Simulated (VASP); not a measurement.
# Si32O (a cell with a defect) in VASP: single point with PBE

Aim: the single point of Si32O (a cell with a defect) with PBE.

Everything below comes from runs of VASP 6.6.1. Logs are shortened: lines on timing, memory, paths and dates and some standing lists are left out, and cuts for length are marked.

## 1. The cell of the first run

The cell holds a defect, 33 atoms: a = 9.474 Å, b = 9.474 Å, c = 9.474 Å, α = 109.47°, β = 109.47°, γ = 109.47°.

## 2. Single point, PBE, collinear spin

INCAR reads:

```
SYSTEM = Si32O
ALGO = Normal
EDIFF = 1E-6
ENCUT = 520
GGA = PE
GGA_COMPAT = .FALSE.
ISIF = 2
ISMEAR = 0
ISPIN = 2
LASPH = .TRUE.
LCHARG = .FALSE.
LORBIT = 11
LREAL = Auto
LWAVE = .FALSE.
MAGMOM = 0.03 0.03 0.03 0.03 0.03 0.03 0.03 0.03 0.03 0.03 0.03 0.03 0.03 0.03 0.03 0.03 0.03 0.03 0.03 0.03 0.03 0.03 0.03 0.03 0.03 0.03 0.03 0.03 0.03 0.03 0.03 0.03 0.03
NBANDS = 93
NELECT = 133.0
NELM = 200
NUPDOWN = 1.0
PREC = Accurate
SIGMA = 0.01
```

KPOINTS reads:

```
Automatic mesh
0
Gamma
  1 1 1
  0.25 0.25 0.25
```

POSCAR reads:

```
Si32O
1.0
   -5.4697269700      5.4697269700      5.4697269700
    5.4697269700     -5.4697269700      5.4697269700
    5.4697269700      5.4697269700     -5.4697269700
Si O
32 1
Direct
    0.0000000000      0.0000000000      0.2500000000
    0.0000000000      0.2500000000      0.0000000000
    0.0000000000      0.5000000000      0.7500000000
    0.0000000000      0.7500000000      0.5000000000
    0.2500000000      0.0000000000      0.0000000000
    0.2500000000      0.2500000000      0.7500000000
    0.2052080000      0.5000000000      0.5000000000
    0.2500000000      0.7500000000      0.2500000000
    0.5000000000      0.0000000000      0.7500000000
    0.5000000000      0.2500000000      0.5000000000
    0.5000000000      0.5000000000      0.2500000000
    0.5000000000      0.7500000000      0.0000000000
    0.7500000000      0.0000000000      0.5000000000
    0.7500000000      0.2500000000      0.2500000000
    0.7500000000      0.5000000000      0.0000000000
    0.7500000000      0.7500000000      0.7500000000
    0.0000000000      0.0000000000      0.5000000000
    0.0000000000      0.2500000000      0.2500000000
    0.0000000000      0.5000000000      0.0000000000
    0.0000000000      0.7500000000      0.7500000000
    0.2500000000      0.0000000000      0.2500000000
    0.2500000000      0.2500000000      0.0000000000
    0.2500000000      0.5000000000      0.7500000000
    0.2500000000      0.7500000000      0.5000000000
    0.5000000000      0.0000000000      0.0000000000
    0.5000000000      0.2500000000      0.7500000000
    0.5447920000      0.5000000000      0.5000000000
    0.5000000000      0.7500000000      0.2500000000
    0.7500000000      0.0000000000      0.7500000000
    0.7500000000      0.2500000000      0.5000000000
    0.7500000000      0.5000000000      0.2500000000
    0.7500000000      0.7500000000      0.0000000000
    0.3699260000      0.5080200000      0.4767580000
```

Potentials or basis: VASP PAW PBE potentials, release 64 (Si, O).

On the command line:

```
cat potpaw_PBE.64/Si/POTCAR potpaw_PBE.64/O/POTCAR > POTCAR
mpirun -np 1 vasp_std > vasp.out
```

OUTCAR:

```text
SYSTEM = Si32O
   EDIFF = 1E-6
   ENCUT = 520
   GGA = PE
   ISIF = 2
   ISMEAR = 0
   ISPIN = 2
   LASPH = .TRUE.
   LORBIT = 11
   LREAL = Auto
   NELECT = 133.0
   NELM = 200
   NUPDOWN = 1.0
   PREC = Accurate

 ion  position               nearest neighbor table
   1  0.000  0.000  0.250-  17 2.37  18 2.37  21 2.37  32 2.37
   2  0.000  0.250  0.000-  18 2.37  19 2.37  22 2.37  29 2.37
   3  0.000  0.500  0.750-  19 2.37  20 2.37  23 2.37  30 2.37
   4  0.000  0.750  0.500-  17 2.37  20 2.37  24 2.37  31 2.37
   5  0.250  0.000  0.000-  20 2.37  21 2.37  22 2.37  25 2.37
   6  0.250  0.250  0.750-  17 2.37  22 2.37  23 2.37  26 2.37
[... 24 lines left out ...]
  31  0.750  0.500  0.250-   4 2.37  11 2.37  14 2.37  15 2.37
  32  0.750  0.750  0.000-   1 2.37  12 2.37  15 2.37  16 2.37
  33  0.370  0.508  0.477-   7 1.63  27 1.63

  LATTYP: Found a body centered cubic cell.
 ALAT       =    10.9394539400

  Lattice vectors:

 A1 = (  -5.4697269700,   5.4697269700,   5.4697269700)
 A2 = (   5.4697269700,  -5.4697269700,   5.4697269700)
 A3 = (   5.4697269700,   5.4697269700,  -5.4697269700)

Analysis of symmetry for initial positions (statically):
=====================================================================
 Subroutine PRICEL returns:
 Original cell was already a primitive cell.

 Routine SETGRP: Setting up the symmetry group for a
 body centered cubic supercell.

 Subroutine GETGRP returns: Found  1 space group operations
 (whereof  1 operations were pure point group operations)
 out of a pool of 48 trial point group operations.

The static configuration has the point symmetry C_1 .

Analysis of symmetry for dynamics (positions and initial velocities):
=====================================================================
 Subroutine PRICEL returns:
 Original cell was already a primitive cell.

 Routine SETGRP: Setting up the symmetry group for a
 body centered cubic supercell.

 Subroutine GETGRP returns: Found  1 space group operations
 (whereof  1 operations were pure point group operations)
 out of a pool of 48 trial point group operations.

The dynamic configuration has the point symmetry C_1 .

Analysis of structural, dynamic, and magnetic symmetry:
=====================================================================
 Subroutine PRICEL returns:
 Original cell was already a primitive cell.

 Routine SETGRP: Setting up the symmetry group for a
 body centered cubic supercell.

 Subroutine GETGRP returns: Found  1 space group operations
 (whereof  1 operations were pure point group operations)
 out of a pool of 48 trial point group operations.

The overall configuration has the point symmetry C_1 .

 Subroutine INISYM returns: Found  1 space group operations
 (whereof  1 operations are pure point group operations),
 and found     1 'primitive' translations

----------------------------------------------------------------------------------------

                                     Primitive cell

  volume of cell :     654.5713

  direct lattice vectors                    reciprocal lattice vectors
    -5.469726970  5.469726970  5.469726970     0.000000000  0.091412241  0.091412241
     5.469726970 -5.469726970  5.469726970     0.091412241  0.000000000  0.091412241
     5.469726970  5.469726970 -5.469726970     0.091412241  0.091412241  0.000000000

  length of vectors
     9.473845016  9.473845016  9.473845016     0.129276431  0.129276431  0.129276431

  position of ions in fractional coordinates (direct lattice)
     0.000000000  0.000000000  0.250000000
     0.000000000  0.250000000  0.000000000
     0.000000000  0.500000000  0.750000000
     0.000000000  0.750000000  0.500000000
     0.250000000  0.000000000  0.000000000
     0.250000000  0.250000000  0.750000000
[... 25 lines left out ...]
     0.750000000  0.750000000  0.000000000
     0.369926000  0.508020000  0.476758000

  ion indices of the primitive-cell ions
   primitive index   ion index
                 1           1
                 2           2
                 3           3
                 4           4
                 5           5
                 6           6
[... 25 lines left out ...]
                32          32
                33          33

----------------------------------------------------------------------------------------

 KPOINTS: Automatic mesh

Automatic generation of k-mesh.
 Grid dimensions read from file:
 generate k-points for:    1    1    1

 Generating k-lattice:

  Cartesian coordinates                     Fractional coordinates (reciprocal lattice)
     0.000000000  0.091412241  0.091412241     1.000000000  0.000000000  0.000000000
     0.091412241  0.000000000  0.091412241     0.000000000  1.000000000  0.000000000
     0.091412241  0.091412241  0.000000000     0.000000000  0.000000000  1.000000000

  Length of vectors
     0.129276431  0.129276431  0.129276431

  Shift w.r.t. Gamma in fractional coordinates (k-lattice)
     0.250000000  0.250000000  0.250000000

 Subroutine IBZKPT returns following result:
 ===========================================

 Found      1 irreducible k-points:

 Following reciprocal coordinates:
            Coordinates               Weight
  0.250000  0.250000  0.250000      2.000000
   k-points           NKPTS =      1   k-points in BZ     NKDIM =      1   number of bands    NBANDS=     93
   number of dos      NEDOS =    301   number of ions     NIONS =     33
   total plane-waves  NPLWV = 343000
   dimension x,y,z NGX =    70 NGY =   70 NGZ =   70
   dimension x,y,z NGXF=   140 NGYF=  140 NGZF=  140
   ions per type =              32   1
   NGX,Y,Z   is equivalent  to a cutoff of  12.28, 12.28, 12.28 a.u.
   NGXF,Y,Z  is equivalent  to a cutoff of  24.57, 24.57, 24.57 a.u.
 SYSTEM =  Si32O
   PREC   = accura    normal or accurate (medium, high low for compatibility)
   ISTART =      0    job   : 0-new  1-cont  2-samecut
   ICHARG =      2    charge: 1-file 2-atom 10-const
   ISPIN  =      2    spin polarized calculation?
   LNONCOLLINEAR =      F non collinear calculations
   LSORBIT =      F    spin-orbit coupling
   LASPH  =      T    aspherical Exc in radial PAW
   ENCUT  =  520.0 eV  38.22 Ry    6.18 a.u.  17.62 17.62 17.62*2*pi/ulx,y,z
   NELM   =    200;   NELMIN=  2; NELMDL= -5     # of ELM steps
   EDIFF  = 0.1E-05   stopping-criterion for ELM
   LREAL  =      T    real-space projection
   EDIFFG = 0.1E-04   stopping-criterion for IOM
   NSW    =      0    number of steps for IOM
   IBRION =     -1    ionic relax: 0-MD 1-quasi-New 2-CG
   NFREE  =      0    steps in history (QN), initial steepest desc. (CG)
   ISIF   =      2    stress and relaxation
   ISYM   =      2    0-nonsym 1-usesym 2-fastsym
   POTIM  = 0.5000    time-step for ionic-motion
   TEBEG  =    0.0;   TEEND  =   0.0 temperature during run
   PSTRESS=    0.0 pullay stress
   NELECT =     133.0000    total number of electrons
   NUPDOWN=       1.0000    fix difference up-down
   EMIN   =  10.00;   EMAX   =-10.00  energy-range for DOS
   EFERMI =   0.00;   METHOD = LEGACY
   ISMEAR =     0;   SIGMA  =   0.01  broadening in eV -4-tet -1-fermi 0-gaus
   EFERMI_NEDOS =   21; number of points for ismear=-14 and -15
   IALGO  =     38    algorithm
   IMIX   =      4    mixing-type and parameters
     AMIX     =   0.40;   BMIX     =  1.00
     AMIX_MAG =   1.60;   BMIX_MAG =  1.00
  volume/ion in A,a.u.               =      19.84       133.86
  Fermi-wavevector in a.u.,A,eV,Ry     =   0.962439  1.818745 12.602916  0.926288
  Thomas-Fermi vector in A             =   2.091898
   LORBIT       =     11    0 simple, 1 ext, 2 COOP (PROOUT), +10 PAW based schemes
   GGA     = PE    functional components
   LHFCALC =     F    Hartree Fock is set to
   AEXX    =    0.0000 exact exchange contribution
   IVDW    =     0    specifies the selected vdW correction
   LEPSILON=     F    determine dielectric tensor
   LRPA    =     F    only Hartree local field effects (RPA)
 spin polarized calculation
 Gauss-broadening in eV      SIGMA  =   0.01
  energy-cutoff  :      520.00
  volume of cell :      654.57
 maximum number of plane-waves:     17604
 NGX is ok and might be reduce to    70
   NGX = 35   NGY = 35   NGZ = 35

 number of electron     133.0000010 magnetization       1.0000027

 Free energy of the ion-electron system (eV)
  ---------------------------------------------------
  ext. energy  EPLUGINS =         0.00000000
  ---------------------------------------------------
  free energy    TOTEN  =      -183.50451387 eV

  energy without entropy =     -183.49900125  energy(sigma->0) =     -183.50175756

 E-fermi :   5.0748     XC(G=0):  -9.3308

 val. band max:        5.0732959621   @ k =   0.2500   0.2500   0.2500
 cond. band min:       5.0763410302   @ k =   0.2500   0.2500   0.2500
 fundamental gap:      0.0030450682
 Fermi energy:         5.0609740422

 spin component 1

 k-point     1 :       0.2500    0.2500    0.2500
  band No.  band energies     occupation
      1     -14.8200      1.00000
      2      -5.7020      1.00000
      3      -5.3520      1.00000
      4      -5.3458      1.00000
      5      -5.1386      1.00000
      6      -4.7831      1.00000
[... 70 lines left out ...]
     77       7.3563      0.00000
     78       7.5224      0.00000
 Fermi energy:         5.0748184961

 spin component 2

 k-point     1 :       0.2500    0.2500    0.2500
  band No.  band energies     occupation
      1     -14.7845      1.00000
      2      -5.6720      1.00000
      3      -5.3169      1.00000
      4      -5.3125      1.00000
      5      -5.1040      1.00000
      6      -4.7553      1.00000
[... 70 lines left out ...]
     77       7.3788      0.00000
     78       7.5435      0.00000
 [bands above 78 left out]

------------------------ aborting loop because EDIFF is reached ----------------------------------------

  FORCE on cell =-STRESS in cart. coord.  units (eV):
  Direction    XX          YY          ZZ          XY          YZ          ZX
  --------------------------------------------------------------------------------------
  -------------------------------------------------------------------------------------
  Total       -0.6065309     -0.1843244     -0.4127115     -2.2400542      2.1842688     -2.2654479
  in kB       -1.4845900     -0.4511661     -1.0101834     -5.4829233      5.3463787     -5.5450789
  external PRESSURE =      -0.9819798 kB  Pullay stress =       0.0000000 kB

 VOLUME and BASIS-vectors are now :
 -----------------------------------------------------------------------------
  energy-cutoff  :      520.00
  volume of cell :      654.57
      direct lattice vectors                 reciprocal lattice vectors
    -5.469726970  5.469726970  5.469726970     0.000000000  0.091412241  0.091412241
     5.469726970 -5.469726970  5.469726970     0.091412241  0.000000000  0.091412241
     5.469726970  5.469726970 -5.469726970     0.091412241  0.091412241  0.000000000

 POSITION                                       TOTAL-FORCE (eV/Angst)
 -----------------------------------------------------------------------------------
      1.36743      1.36743     -1.36743         0.130999      0.036619     -0.002819
      1.36743     -1.36743      1.36743         0.186725     -0.003807      0.039214
      6.83716      1.36743     -1.36743         0.157633      0.092711     -0.150088
      6.83716     -1.36743      1.36743         0.223569     -0.222117      0.127294
     -1.36743      1.36743      1.36743        -0.096690     -0.057212     -0.062151
      4.10230      4.10230     -1.36743        -0.043064     -0.129370     -0.037590
[... 25 lines left out ...]
      0.00000      0.00000      8.20459        -0.118787      0.003353     -0.037842
      3.36307      1.85240      2.19439        -0.003227     -0.002194      0.008999
 -----------------------------------------------------------------------------------
    total drift:                                0.001894     -0.004694     -0.002933

  FREE ENERGIE OF THE ION-ELECTRON SYSTEM (eV)
  ---------------------------------------------------
  free  energy   TOTEN  =      -183.5045138668 eV

  energy  without entropy=     -183.4990012521  energy(sigma->0) =     -183.50175756

 total charge

# of ion       s       p       d       tot
------------------------------------------
    1        0.739   0.930   0.000   1.669
    2        0.740   0.929   0.000   1.669
    3        0.742   0.931   0.000   1.673
    4        0.743   0.930   0.000   1.674
    5        0.742   0.929   0.000   1.671
    6        0.740   0.929   0.000   1.669
[... 25 lines left out ...]
   32        0.739   0.930   0.000   1.669
   33        1.569   3.650   0.000   5.218
--------------------------------------------------
tot         25.316  33.672   0.000  58.988

 magnetization (x)

# of ion       s       p       d       tot
------------------------------------------
    1        0.000   0.014   0.000   0.014
    2        0.000   0.015   0.000   0.016
    3        0.000   0.006   0.000   0.007
    4        0.000   0.011   0.000   0.012
    5        0.000   0.014   0.000   0.014
    6        0.000   0.015   0.000   0.016
[... 25 lines left out ...]
   32        0.000   0.014   0.000   0.014
   33        0.000   0.022   0.000   0.022
--------------------------------------------------
tot          0.011   0.444   0.000   0.456
```

Wall time 8.3 min (1 thread of Intel Xeon 8259CL, shared host); peak memory 0.95 GiB.

What came out:

| Quantity | Value |
| --- | --- |
| Free energy | -183.5045 eV |
| Largest force | 1.399 eV/Å |
| Net moment | 1.00 μB per cell |
| Site moments | Si +0.01, +0.02 (each value once); O +0.02 μB |
| Valence electrons inside the program's atomic spheres | Si 1.67, 1.72, 1.71, 1.70 (each value once); O 5.22 |

Forces in eV/Å, atoms in the order of the input:
```
Si   0.131  0.037 -0.003
Si   0.187 -0.004  0.039
Si   0.158  0.093 -0.150
Si   0.224 -0.222  0.127
Si  -0.097 -0.057 -0.062
Si  -0.043 -0.129 -0.038
Si  -0.186  0.184  0.199
Si  -0.026  0.019 -0.145
Si   0.027  0.033 -0.174
Si  -0.733  0.788 -0.407
Si  -0.978 -0.264  0.965
Si   0.019 -0.096  0.046
Si   0.078 -0.054  0.098
Si  -0.112 -0.191 -0.208
Si   0.038  0.129 -0.044
Si   0.389  0.857  0.782
Si  -0.044  0.052 -0.117
Si  -0.344 -0.852 -0.924
Si  -0.074 -0.103  0.059
Si   0.097  0.182  0.168
Si  -0.011 -0.047  0.115
Si  -0.021  0.174 -0.028
Si   0.716  0.416 -0.733
Si   0.962 -0.914  0.301
Si   0.105  0.053  0.054
Si   0.038  0.031  0.139
Si   0.181 -0.221 -0.186
Si   0.022  0.138 -0.011
Si  -0.176 -0.046  0.017
Si  -0.165  0.159 -0.093
Si  -0.238 -0.145  0.241
Si  -0.119  0.003 -0.038
O   -0.003 -0.002  0.009
```

Caveat: the k points lie up to 0.81 Å⁻¹ apart, too coarse for converged energies, forces and pressures; the cell carries a net charge on a neutralising background, which shifts energy and pressure; the cell is charged against a uniform background, so pressure and absolute levels hang on convention; the total moment is fixed, so each spin has its own Fermi level and the state may be an excited one.
